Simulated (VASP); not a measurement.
TiFe, 2 atoms in the cell. The structure is cubic, space group Pm-3m (No. 221). Conventional cell: a = 2.976 Å, b = 2.976 Å, c = 2.976 Å, α = 90.00°, β = 90.00°, γ = 90.00°. Around Ti (site symmetry m-3m) lie 8 Fe at 2.58 Å. Around Fe (site symmetry m-3m) lie 8 Ti at 2.58 Å. 

```yaml
Program: VASP 6.6.1
Task: single point
Functional: PBE
Potentials_or_basis: VASP PAW PBE potentials, release 64 (Ti_sv, Fe)
Cutoff: 520 eV
k_mesh: 6 × 6 × 6
Occupations: gaussian, width 0.1 eV
Spin: collinear spin, typed start
Starting_moments: "[0.0, 4.0] μB"
Dipole_correction: no
Further_INCAR_settings: ALGO = Normal; EDIFF = 1e-07; NBANDS = 21
```

Potentials or basis: VASP PAW PBE potentials, release 64 (Ti_sv, Fe).

Run with:

```sh
$ cat potpaw_PBE.64/Ti_sv/POTCAR potpaw_PBE.64/Fe/POTCAR > POTCAR
$ mpirun -np 1 vasp_std > vasp.out
```

Hardware: 1 thread of Intel(R) Xeon(R) 6975P-C (Granite Rapids), on a shared host.

Problem. Estimate the wall time of this run.

Solution. It took 13 s on 1 thread of Intel(R) Xeon(R) 6975P-C (Granite Rapids) (shared host), peak memory 0.15 GiB. Counts: scf iterations 17, k points 20.
